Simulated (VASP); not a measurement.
# Rb2Pd (Fmmm) in VASP: further runs

The runs below take Rb2Pd through single point, with PBEsol.

All numbers are computed with VASP 6.6.1; they aren't measurements. Logs are shortened: lines on timing, memory, paths and dates and some standing lists are left out, and cuts for length are marked.

## 1. The cell of the first run

Symmetry: Fmmm, No. 69, orthorhombic system. The conventional cell has a = 6.178 Å, b = 8.569 Å, c = 9.167 Å, α = 90.00°, β = 90.00°, γ = 90.00°. Rb (site symmetry 222) has 2 Rb at 3.09 Å and 4 Pd at 3.50 Å within 4.1 Å. Within 4.6 Å of Pd (site symmetry mmm) lie 8 Rb at 3.50 Å.

## 2. Single point, PBEsol

INCAR

```
PREC     = Accurate       # precision mode
ENCUT    = 520            # plane-wave cutoff, eV
EDIFF    = 1E-7           # SCF threshold, eV
ISMEAR   = 0              # smearing method
SIGMA    = 0.05           # smearing width, eV
LREAL    = F              # projectors in reciprocal space
LASPH    = T              # aspherical terms in the spheres
NELM     = 60             # most SCF steps
ALGO     = Normal         # electronic algorithm
ISIF     = 2              # what is computed and relaxed
LWAVE    = F              # write WAVECAR
LCHARG   = T              # write CHGCAR
GGA      = PS             # functional
LELF     = T              # ELF
LVHAR    = T            
NBANDS   = 21             # bands
```

KPOINTS

```
Automatic mesh
0
Gamma
  6 6 6
```

POSCAR

```
Rb2Pd
1.0
    0.0000000000      4.2847134198      4.5836469142
    3.0889794422      0.0000000000      4.5836469142
    3.0889794422      4.2847134198      0.0000000000
Rb Pd
2 1
Direct
    0.2500000000      0.2500000000      0.2500000000
    0.7500000000      0.7500000000      0.7500000000
    0.0000000000      0.0000000000      0.0000000000
```

Potentials or basis: VASP PAW PBE potentials, release 64 (Rb_sv, Pd).

Run with:

```bash
$ cat potpaw_PBE.64/Rb_sv/POTCAR potpaw_PBE.64/Pd/POTCAR > POTCAR
$ mpirun -np 1 vasp_std > vasp.out
```

OUTCAR:

```text
PREC = Accurate
   ENCUT = 520
   EDIFF = 1E-7
   ISMEAR = 0
   LREAL = F
   LASPH = T
   NELM = 60
   ISIF = 2
   GGA = PS

 ion  position               nearest neighbor table
   1  0.250  0.250  0.250-   2 3.09   2 3.09   3 3.50   3 3.50   3 3.50   3 3.50   2 4.28   2 4.28
                             2 4.58   2 4.58
   2  0.750  0.750  0.750-   1 3.09   1 3.09   3 3.50   3 3.50   3 3.50   3 3.50   1 4.28   1 4.28
                             1 4.58   1 4.58
   3  0.000  0.000  0.000-   2 3.50   2 3.50   1 3.50   2 3.50   1 3.50   1 3.50   2 3.50   1 3.50

  LATTYP: Found a face centered orthorhombic cell.
 ALAT       =     6.1779588844
 B/A-ratio  =     1.3870967742
 C/A-ratio  =     1.4838709677

  Lattice vectors:

 A1 = (   0.0000000000,   4.2847134198,   4.5836469142)
 A2 = (   3.0889794422,   0.0000000000,   4.5836469142)
 A3 = (   3.0889794422,   4.2847134198,   0.0000000000)

Analysis of symmetry for initial positions (statically):
=====================================================================
 Subroutine PRICEL returns:
 Original cell was already a primitive cell.

 Routine SETGRP: Setting up the symmetry group for a
 face centered orthorhombic supercell.

 Subroutine GETGRP returns: Found  8 space group operations
 (whereof  8 operations were pure point group operations)
 out of a pool of  8 trial point group operations.

The static configuration has the point symmetry D_2h.

Analysis of symmetry for dynamics (positions and initial velocities):
=====================================================================
 Subroutine PRICEL returns:
 Original cell was already a primitive cell.

 Routine SETGRP: Setting up the symmetry group for a
 face centered orthorhombic supercell.

 Subroutine GETGRP returns: Found  8 space group operations
 (whereof  8 operations were pure point group operations)
 out of a pool of  8 trial point group operations.

The dynamic configuration has the point symmetry D_2h.

 Subroutine INISYM returns: Found  8 space group operations
 (whereof  8 operations are pure point group operations),
 and found     1 'primitive' translations

----------------------------------------------------------------------------------------

                                     Primitive cell

  volume of cell :     121.3327

  direct lattice vectors                    reciprocal lattice vectors
     0.000000000  4.284713420  4.583646914    -0.161865758  0.116693919  0.109083446
     3.088979442  0.000000000  4.583646914     0.161865758 -0.116693919  0.109083446
     3.088979442  4.284713420  0.000000000     0.161865758  0.116693919 -0.109083446

  length of vectors
     6.274439268  5.527351357  5.282098360     0.227414143  0.227414143  0.227414143

  position of ions in fractional coordinates (direct lattice)
     0.250000000  0.250000000  0.250000000
     0.750000000  0.750000000  0.750000000
     0.000000000  0.000000000  0.000000000

  ion indices of the primitive-cell ions
   primitive index   ion index
                 1           1
                 2           2
                 3           3

----------------------------------------------------------------------------------------

 KPOINTS: Automatic mesh

Automatic generation of k-mesh.
 Grid dimensions read from file:
 generate k-points for:    6    6    6

 Generating k-lattice:

  Cartesian coordinates                     Fractional coordinates (reciprocal lattice)
    -0.026977626  0.019448986  0.018180574     0.166666667  0.000000000  0.000000000
     0.026977626 -0.019448986  0.018180574    -0.000000000  0.166666667 -0.000000000
     0.026977626  0.019448986 -0.018180574     0.000000000  0.000000000  0.166666667

  Length of vectors
     0.037902357  0.037902357  0.037902357

  Shift w.r.t. Gamma in fractional coordinates (k-lattice)
     0.000000000  0.000000000  0.000000000

 Subroutine IBZKPT returns following result:
 ===========================================

 Found     46 irreducible k-points:

 Following reciprocal coordinates:
            Coordinates               Weight
  0.000000  0.000000  0.000000      1.000000
  0.166667  0.000000  0.000000      8.000000
  0.333333  0.000000  0.000000      8.000000
  0.500000  0.000000  0.000000      4.000000
  0.166667  0.166667  0.000000      2.000000
  0.333333  0.166667 -0.000000      8.000000
[... 16 lines left out ...]
 -0.166667  0.166667  0.166667      8.000000
  0.500000  0.333333  0.166667      4.000000
 [... further k-points ...]
   k-points           NKPTS =     46   k-points in BZ     NKDIM =     46   number of bands    NBANDS=     21
   number of dos      NEDOS =    301   number of ions     NIONS =      3
   total plane-waves  NPLWV =  80640
   dimension x,y,z NGX =    48 NGY =   42 NGZ =   40
   dimension x,y,z NGXF=    96 NGYF=   84 NGZF=   80
   ions per type =               2   1
   NGX,Y,Z   is equivalent  to a cutoff of  12.72, 12.63, 12.59 a.u.
   NGXF,Y,Z  is equivalent  to a cutoff of  25.44, 25.26, 25.18 a.u.
 SYSTEM =  unknown system
   PREC   = accura    normal or accurate (medium, high low for compatibility)
   ISTART =      0    job   : 0-new  1-cont  2-samecut
   ICHARG =      2    charge: 1-file 2-atom 10-const
   ISPIN  =      1    spin polarized calculation?
   LNONCOLLINEAR =      F non collinear calculations
   LSORBIT =      F    spin-orbit coupling
   LASPH  =      T    aspherical Exc in radial PAW
   ENCUT  =  520.0 eV  38.22 Ry    6.18 a.u.  11.67 10.28  9.82*2*pi/ulx,y,z
   NELM   =     60;   NELMIN=  2; NELMDL= -5     # of ELM steps
   EDIFF  = 0.1E-06   stopping-criterion for ELM
   LREAL  =      F    real-space projection
   EDIFFG = 0.1E-05   stopping-criterion for IOM
   NSW    =      0    number of steps for IOM
   IBRION =     -1    ionic relax: 0-MD 1-quasi-New 2-CG
   NFREE  =      0    steps in history (QN), initial steepest desc. (CG)
   ISIF   =      2    stress and relaxation
   ISYM   =      2    0-nonsym 1-usesym 2-fastsym
   POTIM  = 0.5000    time-step for ionic-motion
   TEBEG  =    0.0;   TEEND  =   0.0 temperature during run
   PSTRESS=    0.0 pullay stress
   NELECT =      28.0000    total number of electrons
   NUPDOWN=      -1.0000    fix difference up-down
   EMIN   =  10.00;   EMAX   =-10.00  energy-range for DOS
   EFERMI =   0.00;   METHOD = LEGACY
   ISMEAR =     0;   SIGMA  =   0.05  broadening in eV -4-tet -1-fermi 0-gaus
   EFERMI_NEDOS =   21; number of points for ismear=-14 and -15
   IALGO  =     38    algorithm
   IMIX   =      4    mixing-type and parameters
     AMIX     =   0.40;   BMIX     =  1.00
     AMIX_MAG =   1.60;   BMIX_MAG =  1.00
  volume/ion in A,a.u.               =      40.44       272.93
  Fermi-wavevector in a.u.,A,eV,Ry     =   1.004157  1.897581 13.719174  1.008331
  Thomas-Fermi vector in A             =   2.136755
   LORBIT       =      0    0 simple, 1 ext, 2 COOP (PROOUT), +10 PAW based schemes
   GGA     = PS    functional components
   LHFCALC =     F    Hartree Fock is set to
   AEXX    =    0.0000 exact exchange contribution
   IVDW    =     0    specifies the selected vdW correction
   LEPSILON=     F    determine dielectric tensor
   LRPA    =     F    only Hartree local field effects (RPA)
 non-spin polarized calculation
 Gauss-broadening in eV      SIGMA  =   0.05
  energy-cutoff  :      520.00
  volume of cell :      121.33
 maximum number of plane-waves:      3296
 NGX is ok and might be reduce to    48
   NGX = 23   NGY = 21   NGZ = 19

 number of electron      28.0000003 magnetization

 Free energy of the ion-electron system (eV)
  ---------------------------------------------------
  ext. energy  EPLUGINS =         0.00000000
  ---------------------------------------------------
  free energy    TOTEN  =        -6.71790336 eV

  energy without entropy =       -6.71790331  energy(sigma->0) =       -6.71790334

 E-fermi :   1.2960     XC(G=0):  -7.7519

 val. band max:        1.1431405337   @ k =   0.5000  -0.1667   0.3333
 cond. band min:       1.4433718071   @ k =   0.5000   0.5000   0.0000
 fundamental gap:      0.3002312733
 Fermi energy:         1.2960014221

 k-point     1 :       0.0000    0.0000    0.0000
  band No.  band energies     occupation
      1     -26.8527      2.00000
      2     -26.4563      2.00000
      3     -12.2245      2.00000
      4     -10.8044      2.00000
      5     -10.7891      2.00000
      6     -10.5965      2.00000
[... 13 lines left out ...]
     20       6.7054      0.00000
     21       7.2283      0.00000

 k-point     2 :       0.1667    0.0000    0.0000
  band No.  band energies     occupation
      1     -26.8274      2.00000
      2     -26.4842      2.00000
      3     -12.0849      2.00000
      4     -10.7904      2.00000
      5     -10.7836      2.00000
      6     -10.6159      2.00000
[... 13 lines left out ...]
     20       6.6399      0.00000
     21       7.6059      0.00000

 k-point     3 :       0.3333    0.0000    0.0000
  band No.  band energies     occupation
      1     -26.7573      2.00000
      2     -26.5594      2.00000
      3     -11.6894      2.00000
      4     -10.7664      2.00000
      5     -10.7425      2.00000
      6     -10.6647      2.00000
[... 13 lines left out ...]
     20       6.3568      0.00000
     21       6.9742      0.00000

 k-point     4 :       0.5000    0.0000    0.0000
  band No.  band energies     occupation
      1     -26.6598      2.00000
      2     -26.6595      2.00000
      3     -11.1105      2.00000
      4     -11.1063      2.00000
      5     -10.7273      2.00000
      6     -10.7177      2.00000
[... 13 lines left out ...]
     20       6.5036      0.00000
     21       7.1287      0.00000

 k-point     5 :       0.1667    0.1667    0.0000
  band No.  band energies     occupation
      1     -26.8512      2.00000
      2     -26.4573      2.00000
      3     -12.2278      2.00000
      4     -10.8497      2.00000
      5     -10.7874      2.00000
      6     -10.5985      2.00000
[... 13 lines left out ...]
     20       6.9483      0.00000
     21       7.0854      0.00000
[... 382 lines left out ...]
     20       5.4912      0.00000
     21       7.1381      0.00000

 k-point    22 :      -0.3333    0.1667    0.1667
  band No.  band energies     occupation
      1     -26.7485      2.00000
      2     -26.5673      2.00000
      3     -11.7149      2.00000
      4     -10.8868      2.00000
      5     -10.7997      2.00000
      6     -10.5584      2.00000
[... 13 lines left out ...]
     20       6.3775      0.00000
     21       6.5053      0.00000

 k-point    23 :      -0.1667    0.1667    0.1667
  band No.  band energies     occupation
      1     -26.6670      2.00000
      2     -26.6525      2.00000
      3     -11.1281      2.00000
      4     -11.0905      2.00000
      5     -10.8168      2.00000
      6     -10.7103      2.00000
[... 13 lines left out ...]
     20       6.7835      0.00000
     21       7.0862      0.00000

 k-point    24 :       0.5000    0.3333    0.1667
  band No.  band energies     occupation
      1     -26.8451      2.00000
      2     -26.4622      2.00000
      3     -12.2447      2.00000
      4     -10.9267      2.00000
      5     -10.8542      2.00000
      6     -10.5525      2.00000
[... 13 lines left out ...]
     20       5.4322      0.00000
     21       7.1457      0.00000

 [... further k-points ...]
[... 5 lines left out ...]
  --------------------------------------------------------------------------------------
  -------------------------------------------------------------------------------------
  Total        4.5680266     -0.9594145     -2.2762272     -0.0000000      0.0000000      0.0000000
  in kB       60.3199891    -12.6689005    -30.0571803     -0.0000000      0.0000000      0.0000000
  external PRESSURE =       5.8646361 kB  Pullay stress =       0.0000000 kB

 VOLUME and BASIS-vectors are now :
 -----------------------------------------------------------------------------
  energy-cutoff  :      520.00
  volume of cell :      121.33
      direct lattice vectors                 reciprocal lattice vectors
     0.000000000  4.284713420  4.583646914    -0.161865758  0.116693919  0.109083446
     3.088979442  0.000000000  4.583646914     0.161865758 -0.116693919  0.109083446
     3.088979442  4.284713420  0.000000000     0.161865758  0.116693919 -0.109083446

 POSITION                                       TOTAL-FORCE (eV/Angst)
 -----------------------------------------------------------------------------------
      1.54449      2.14236      2.29182        -0.000000     -0.000000     -0.000000
      4.63347      6.42707      6.87547         0.000000     -0.000000      0.000000
      0.00000      0.00000      0.00000         0.000000      0.000000     -0.000000
 -----------------------------------------------------------------------------------
    total drift:                               -0.000000     -0.000000     -0.000000

  FREE ENERGIE OF THE ION-ELECTRON SYSTEM (eV)
  ---------------------------------------------------
  free  energy   TOTEN  =        -6.7179033581 eV

  energy  without entropy=       -6.7179033133  energy(sigma->0) =       -6.71790334
```

Wall time 62 s (1 thread of Intel Xeon 6975P-C (Granite Rapids), shared host); peak memory 0.31 GiB.

What came out:

- Free energy: -6.7179 eV
- Pressure: 0.6 GPa
- Band gap on the k mesh: 0.30 eV (least direct gap 0.59 eV)

Stress tensor (GPa, compression positive):
```
 6.03  0.00  0.00
 0.00 -1.27  0.00
 0.00  0.00 -3.01
```

Caveat: the cell differs from its parent crystal (strain +e along x and -e along y -0.1500, strain +e along z and -e/2 along x and y +0.1500); the stress differs along the axes, from -3 to 6 GPa; the PAW data sets were made with another functional, which shifts forces and pressure a little.

## 3. Single point, PBEsol

INCAR

```
PREC = Accurate
ENCUT = 520
EDIFF = 1E-6
ISMEAR = 0
SIGMA = 0.05
LREAL = F
LASPH = T
NELM = 100
ALGO = Fast
ISIF = 2
LWAVE = F
LCHARG = F
GGA = PS
NBANDS = 21
```

KPOINTS

```
regular mesh
0
Gamma
  6 6 6
```

POSCAR

```
Rb2Pd
1.0
    0.0000000000      4.8825804086      3.3879129366
    3.6868464310      0.0000000000      3.3879129366
    3.6868464310      4.8825804086      0.0000000000
Rb Pd
2 1
Direct
    0.2500000000      0.2500000000      0.2500000000
    0.7500000000      0.7500000000      0.7500000000
    0.0000000000      0.0000000000      0.0000000000
```

Potentials or basis: VASP PAW PBE potentials, release 64 (Rb_sv, Pd).

Run with:

```bash
$ cat potpaw_PBE.64/Rb_sv/POTCAR potpaw_PBE.64/Pd/POTCAR > POTCAR
$ mpirun -np 1 vasp_std > vasp.out
```

Wall time 98 s (1 thread of Intel Xeon 6975P-C (Granite Rapids), shared host); peak memory 0.34 GiB.

The run converged. Its results:

```yaml
Free_energy: -6.8124 eV
Pressure: 0.2 GPa
Band_gap_on_the_k_mesh: zero (bands 14 and 15 overlap by 0.23 eV)
```

Stress tensor (GPa, compression positive):
```
 1.77  0.00  0.00
 0.00 -4.59  0.00
 0.00  0.00  3.32
```

Levels at points of the mesh, in eV from the Fermi level:
```tsv
k point	band 10	band 11	band 12	band 13	band 14	band 15	band 16	band 17	band 18	band 19
(0.00, 0.00, 0.00)	-1.24	-0.97	-0.94	-0.87	-0.84	1.14	2.47	2.78	2.83	3.54
(0.50, 0.00, 0.00)	-1.13	-1.04	-0.91	-0.85	-0.47	0.61	2.24	3.35	3.83	4.55
(0.50, 0.50, 0.00)	-1.13	-1.00	-0.95	-0.74	-0.07	1.21	2.67	2.75	2.92	3.24
(0.50, 0.00, 0.50)	-1.11	-1.09	-1.06	-0.79	-0.68	-0.23	1.82	3.44	4.44	4.57
(0.00, 0.50, 0.50)	-1.14	-1.01	-0.97	-0.75	0.00	0.89	2.45	2.73	3.25	3.57
```

Caveat: the cell differs from its parent crystal (strain +e along x and -e along y -0.1500, strain +e along z and -e/2 along x and y -0.1500); the stress differs along the axes, from -5 to 3 GPa; the PAW data sets were made with another functional, which shifts forces and pressure a little.

The gap in the log of VASP goes by the Fermi energy; the results here count the filled bands.